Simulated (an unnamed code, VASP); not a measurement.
# Cross-check of MoSe2 between VASP and the unnamed code

Aim: how closely do two programs agree when they are given the same cell, functional and k mesh? The cell is taken from a series of runs on this material, whose earlier steps may have relaxed, scaled, displaced or heated it; both programs get it as it stands.

Main program and level: unnamed code; plane waves, with VASP 6.6.1 beside it; PBE with D3(BJ).

### 1. The structure

It takes space group P6_3/mmc (No. 194, hexagonal). Conventional cell: a = 3.278 Å, b = 3.278 Å, c = 12.717 Å, α = 90.00°, β = 90.00°, γ = 120.00°. Se has 3 Mo at 2.53 Å nearest. Mo has 6 Se at 2.53 Å nearest. Farther neighbours and most contacts between anions are not listed.

### 2. The unnamed code: relaxation of cell and atoms, PBE with D3(BJ)

The unnamed code runs on its PAW soft_1 files.

The relaxed volume is the usual yardstick between codes: in a stiff, nearly cubic crystal its relative difference is about their pressure difference at one cell divided by the bulk modulus.

File input.yaml:

```yaml
crystal:
  lattice:
    - [3.2776440249, 0.0, 0.0]
    - [-1.6388220125, 2.8385229902, 0.0]
    - [0.0, 0.0, 12.7173653078]
  atoms:
    - { symbol: Se, position: [0.3333333333, 0.6666666667, 0.6183831335] }
    - { symbol: Se, position: [0.6666666667, 0.3333333333, 0.1183831335] }
    - { symbol: Se, position: [0.3333333333, 0.6666666667, 0.8816168665] }
    - { symbol: Se, position: [0.6666666667, 0.3333333333, 0.3816168665] }
    - { symbol: Mo, position: [0.3333333333, 0.6666666667, 0.25] }
    - { symbol: Mo, position: [0.6666666667, 0.3333333333, 0.75] }
kpoints:
  mp_grid: { grid: [9, 9, 2] }
hamiltonian:
  xc: pbe
  dispersion: d3bj
  pseudopotentials: { kind: paw, paw: { folder: soft_1 } }
scf:
  occupations: { method: gaussian, width: 0.02 }
output:
  forces: true
  stress: true
  eigenvalues: true
relax:
  adjacent_minimum: "off"
  f_tol: 0.005
  max_steps: 80
  cell: { stress_tol: 0.05 }
```

The run is started by

```
$ dft run input.yaml --threads 4 --pin off --max-ram 16384MiB --backend cpu --events-out ev --progress --plain --runs-dir out
```

Numbers of over 12 decimals in the logs are rounded to 6 here.

Log:

```text
Engine: dft, aarch64-unknown-linux-gnu
Pseudopotentials: kind: paw
Pseudopotential: Se, paw, valence charge 16, recommended cutoff 420 eV (normal), soft_1/Se.paw
Pseudopotential: Mo, paw, valence charge 14, recommended cutoff 420 eV (normal), soft_1/Mo.paw
Functional definition: PBE
  parameter kappa = 0.804
  parameter beta = 0.066725
  exchange = pbe_x(kappa = kappa, mu = beta*pi^2/3)
  correlation = pbe_c(beta = beta)
Crystal: 6 atoms, lattice volume = 118.318 Å³
Basis set: ecut = 420 eV, 2347 PW (Γ), exchange–correlation on 48×48×180 points (8 copies of the dense FFT grid, shifted against one another)
Bands: 56, of which v1, the nominal top of the filled ones, is band 46 counted from 1 (45 counted from 0)
Symmetry: 24 space group operations
Space group: P63/mmc (ITA 194), of the structure as read, at distance tolerance 4.9e-5 Å
k-points: 24 of 162
Non-local potential: Se, projectors of the file, l = 0: 2, l = 1: 2, l = 2: 3, l = 3: 1
Non-local potential: Mo, projectors of the file, l = 0: 3, l = 1: 2, l = 2: 2, l = 3: 1
PAW form: soft (Blöchl's): semilocal exchange-correlation on the pseudo side does not see the compensation charge
PAW one-centre angular grid: Se, 590 points (default); XC on 64 Gauss nodes
PAW one-centre angular grid: Mo, 590 points (default); XC on 64 Gauss nodes
Initial density: superposition of atomic densities (chi_scale 0.1, normalization cell, long waves kept (reshape's long-wave potential 0.08 eV rms))
Initial wavefunctions: pseudopotential atomic-orbital guess
Functional: x = pbe(κ = 0.804, μ = 0.219515), c = pbe(β = 0.066725)
SCF iter   1: F=—  HF=-31796.685316 eV  |F-HF|=—  |Δ(HF+E_count)|=         —  Δρ=4.24e-2  dr2=5.68e0  ethr=3.10e-3  ⟨swp⟩=6.5  Hψ=4804  notcnv=0
preconditioner: auto → Resta (q_TF=auto, 2.616 Å⁻¹)  ε∞=6.5  [insulator: Δε(μ)=0.713 eV  Ē_g=8.732 eV  σ=0.020 eV  W_gap=1.00  n_scr=40 (ndim 8)  ℏωp=20.5 eV  f_vac=0.011  D(μ)=0.00/eV (n_scr^D=0)  ε∞_Penn≈6.5]
SCF iter   2: F=—  HF=-31795.698384 eV  |F-HF|=—  |Δ(HF+E_count)|=   9.87e-1  Δρ=2.68e-2  dr2=1.47e0  ethr=3.10e-3  ⟨swp⟩=2.0  Hψ=1861  notcnv=0  defer=47
SCF iter   3: F=—  HF=-31795.373732 eV  |F-HF|=—  |Δ(HF+E_count)|=   3.25e-1  Δρ=1.43e-2  dr2=7.40e-1  ethr=1.59e-3  ⟨swp⟩=2.4  Hψ=2081  notcnv=0  defer=48
SCF iter   4: F=—  HF=-31795.282172 eV  |F-HF|=—  |Δ(HF+E_count)|=   9.16e-2  Δρ=3.69e-3  dr2=1.90e-2  ethr=8.04e-4  ⟨swp⟩=2.0  Hψ=1715  notcnv=0  defer=48
SCF iter   5: F=—  HF=-31795.283714 eV  |F-HF|=—  |Δ(HF+E_count)|=   1.54e-3  Δρ=8.71e-4  dr2=2.59e-3  ethr=2.06e-5  ⟨swp⟩=2.2  Hψ=2422  notcnv=0  defer=48
SCF iter   6: F=—  HF=-31795.284275 eV  |F-HF|=—  |Δ(HF+E_count)|=   5.61e-4  Δρ=3.77e-4  dr2=2.01e-4  ethr=2.82e-6  ⟨swp⟩=2.0  Hψ=2513  notcnv=0  defer=48
SCF iter   7: F=—  HF=-31795.284275 eV  |F-HF|=—  |Δ(HF+E_count)|=   3.80e-7  Δρ=1.50e-4  dr2=5.72e-5  ethr=2.19e-7  ⟨swp⟩=2.0  Hψ=2352  notcnv=0  defer=48
SCF iter   8: F=—  HF=-31795.284284 eV  |F-HF|=—  |Δ(HF+E_count)|=   9.75e-6  Δρ=5.48e-5  dr2=2.56e-6  ethr=6.21e-8  ⟨swp⟩=2.0  Hψ=1678  notcnv=0  defer=48
SCF iter   9: F=—  HF=-31795.284291 eV  |F-HF|=—  |Δ(HF+E_count)|=   6.32e-6  Δρ=1.23e-5  dr2=1.38e-7  ethr=2.78e-9  ⟨swp⟩=2.1  Hψ=1729  notcnv=0  defer=48
SCF iter  10: F=-31795.284291 eV  HF=-31795.284291 eV  |F-HF|=9.55e-9  |Δ(HF+E_count)|=   1.96e-7  Δρ=4.00e-6  dr2=1.26e-8  ethr=1.09e-10  ⟨swp⟩=11.4  Hψ=5887  notcnv=0
SCF 1 converged in 10 iterations: F = -31795.284291 eV  dr2 = 1.26e-8
  greatest PAW one-centre occupation: 1.000 electrons in one spin orbital (limit 2), on the Se atom at site 2 (counted from 0), in its partial waves of l = 2
relax step   1: F+E_penalty+E_count = -31795.28429097 eV  Δ(F+E_penalty+E_count) = +0.000e0 eV  max|allowed force component| = 5.636e-3 eV/Å  Δτ_max = 0.0000 Å  P = -0.030 GPa  Ω = 118.318 Å³  (10 SCF iters, dr2 threshold 1.00e-7 eV, accepted)
[...]
relax step   2: F+E_penalty+E_count = -31795.28426947 eV  Δ(F+E_penalty+E_count) = +2.150e-5 eV  max|allowed force component| = 8.615e-3 eV/Å  Δτ_max = 0.0033 Å  P = +0.043 GPa  Ω = 118.457 Å³  energy of the carried Pulay correction = -2.230e-5 eV  (7 SCF iters, dr2 threshold 7.23e-9 eV, accepted)
[...]
relax step   3: F+E_penalty+E_count = -31795.28431572 eV  Δ(F+E_penalty+E_count) = -4.625e-5 eV  max|allowed force component| = 1.181e-3 eV/Å  Δτ_max = 0.0019 Å  P = +0.004 GPa  Ω = 118.374 Å³  energy of the carried Pulay correction = -9.012e-6 eV  (6 SCF iters, dr2 threshold 8.38e-9 eV, accepted)
[...]
relax step   4: F+E_penalty+E_count = -31795.28433112 eV  Δ(F+E_penalty+E_count) = -1.540e-5 eV  max|allowed force component| = 1.194e-3 eV/Å  Δτ_max = 0.0000 Å  P = +0.004 GPa  Ω = 118.374 Å³  stress off target by 8.60e-3 GPa  SCF on the basis re-selected at this cell (its energy is not comparable with the rows above)  (6 SCF iters)
basis re-selected at this cell: Δ(F+E_penalty+E_count) = -1.540e-5 eV, ΔP = +0.000 GPa vs the last step (what re-selecting the basis moved, of the pressure what is left beyond the Pulay correction that the steps carried, after the strain that the cell walked since its last selection, with what the two solves' SCF thresholds leave and, on support functions, any second-order correction that the steps lacked; it is no m [...]
SCF converged after 6 iterations
Free energy (F): -31795.284331 eV
Harris-Foulkes:  -31795.284331 eV  (|F-HF|=2.18e-11)
Internal energy: -31795.284331 eV  (E = F + TS)
E sigma→0 (E₀):  -31795.284331 eV
Fermi energy:    12.931760 eV
--- Per-component energies (eV) ---
  E_band       = -1624.454502
  E_kinetic    = 1290.703924
  E_local      = -12327.001223  (includes V_loc(G=0)·N_el)
  E_nonlocal   = -1119.743481
  E_hartree    = 6203.597810
  E_xc         = -695.317551
  E_vxc        = -804.377508  (∫ρ·V_xc dr)
  E_paw        = -14943.734635  (= ΣΔE_a)
  E_vpaw       = -1071.230204  (= ΣTr[D̂ρ^β])
  E_aug_tail   = -0.001459  (compensation charges beyond the density's cutoff)
  E_ewald      = -10200.911063
  E_disp       = -2.876653  (pairwise vdW)
  E_smearing   = -0.000000  (= −TS)
  E_closure    = 0.000000  (closes the sum)
  Σ components = -31795.284331   (vs F -31795.284331, Δ=0.00e0)
--- Forces (eV/Å), atoms counted from 1 ---
  atom   1  Se    -0.00000000    -0.00000000     0.00119373
  atom   2  Se    -0.00000000     0.00000000     0.00119373
  atom   3  Se     0.00000000    -0.00000000    -0.00119373
  atom   4  Se     0.00000000     0.00000000    -0.00119373
  atom   5  Mo    -0.00000000    -0.00000000    -0.00000000
  atom   6  Mo     0.00000000     0.00000000     0.00000000
  max |Σ_I F_I| component: 6.36e-18 eV/Å
--- Stress (GPa, compression-positive) ---
        0.008602      -0.000000       0.000000
        0.000000       0.008602       0.000000
        0.000000       0.000000      -0.004829
  P = ⅓ Tr σ = 0.0041 GPa (0.041 kbar)
--- Band table (eV; the first three rows and the last of 24) ---
  k-point 0: bands = [... 42 lower, 11.0292, 11.3163, 11.8226, 12.5067, 14.9731, 14.9731, 15.0617, 15.0617, ... 6 higher]
  k-point 1: bands = [... 42 lower, 10.9984, 10.9984, 12.3435, 12.3435, 14.9902, 14.9902, 14.9902, 14.9902, ... 6 higher]
  k-point 2: bands = [... 42 lower, 10.9863, 11.3574, 11.9369, 12.1926, 14.5847, 14.6316, 14.7394, 14.8208, ... 6 higher]
  k-point 23: bands = [... 42 lower, 9.8758, 9.8758, 12.0734, 12.0734, 13.6829, 13.6829, 14.5605, 14.5605, ... 6 higher]
--- Relaxed structure (3 steps of the walk, 3 accepted, 1 SCFs on fresh bases) ---
  F+E_penalty+E_count = -31795.28433112 eV   max|allowed force component| = 1.194e-3 eV/Å   (the final SCF, on the basis selected at the relaxed cell)
  cell:  # Å, volume = 118.3742 Å³
    - [3.276718, 2.885936063297273e-11, 0]
    - [-1.638359, 2.837721, 0]
    - [-1.7812503208623452e-19, 0, 12.730587]
  atoms:
    - { symbol: Se, position: [0.333333, 0.666667, 0.618500] }
    - { symbol: Se, position: [0.666667, 0.333333, 0.118500] }
    - { symbol: Se, position: [0.333333, 0.666667, 0.881500] }
    - { symbol: Se, position: [0.666667, 0.333333, 0.381500] }
    - { symbol: Mo, position: [0.333333, 0.666667, 0.250000] }
    - { symbol: Mo, position: [0.666667, 0.333333, 0.750000] }
```

Wall time 12 s (4 threads of Arm Neoverse V1, shared host); peak memory 0.55 GiB.

In the SCF lines HF is the Harris–Foulkes energy and dr2 the Hartree energy of the density residual, in eV; the loop may stop once dr2 is under the threshold and the program's other checks hold. Hψ counts applications of the Hamiltonian.

[end of part 1 of 2]

[Lines on the potential files, build, host, timing and source positions are cut from VASP's logs without a mark.]

[Logs are printed without paths, hosts, clocks, repeated set-up lines and the standing remarks that a program may print on its own settings, such as how far it seeks lower states.]

[Hosts, paths, dates, database ids (printed as entryN), source tags and the programs' standing remarks are cut or masked in the printed files.]

[VASP runs that did not converge can be left out without a line of their own.]
